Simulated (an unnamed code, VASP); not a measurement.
## Si in VASP and in the unnamed code

File INCAR:

```
ALGO = Normal
EDIFF = 1E-7
ENCUT = 520
GGA = PE
ISIF = 2
ISMEAR = 0
LASPH = True
LCHARG = False
LREAL = False
LWAVE = False
NBANDS = 11
NELM = 80
PREC = Accurate
SIGMA = 0.05
```

The input KPOINTS:

```
k-points
0
Gamma
  10 10 10
```

The input POSCAR:

```
Si
1.0
    0.0000000000      2.6053428706      3.0136000985
    2.6053428706      0.0000000000      3.0136000985
    2.6053428706      2.6053428706      0.0000000000
Si
2
Direct
    0.5000000000      0.5000000000      0.5000000000
    0.7500000000      0.7500000000      0.7500000000
```

Input for the unnamed code:

```yaml
crystal:
  lattice:
    - [0.0, 2.6053428957, 3.0136001275]
    - [2.6053428957, 0.0, 3.0136001275]
    - [2.6053428957, 2.6053428957, 0.0]
  atoms:
    - { symbol: Si, position: [0.5, 0.5, 0.5] }
    - { symbol: Si, position: [0.75, 0.75, 0.75] }
basis:
  ecutwfc: 420
kpoints:
  mp_grid: { grid: [10, 10, 10] }
hamiltonian:
  xc: pbe
scf:
  occupations: { method: gaussian, width: 0.05 }
output:
  forces: true
  stress: true
  eigenvalues: true
```

Alike in both runs: task single point; functional PBE; k mesh 10 × 10 × 10; occupations gaussian, width 0.05 eV; no spin polarisation.

```csv
,VASP,unnamed code
version,VASP 6.6.1,unnamed code
potentials or method,"VASP PAW PBE potentials, release 64 (Si), cutoff 520 eV","scalar-relativistic, plane waves, PAW"
valence electrons in the cell,8,8
```

|  | VASP | unnamed code | unnamed code less VASP |
| --- | --- | --- | --- |
| gap on the k mesh at the Fermi level (eV) | none | none | - |
| pressure (GPa) | -0.6 | -0.5 | +0.08 |
| traceless stress, the component that is largest in VASP (GPa) | -11.32 | -11.29 | +0.030 |

A gap of «none» marks a metal or a gap that the smearing closes.

Cost of the runs:

- unnamed code: 1.4 s of wall time on 1 thread of an Intel Xeon Platinum 8488C (Sapphire Rapids), started by `dft run input.yaml --threads 1 --pin off --max-ram 2048MiB --backend cpu --events-out ev --progress --plain --runs-dir out`.

Each time is that of a single run on a shared host, so it is rough. A run may also have computed things that aren't shown. The unnamed code was a development build.
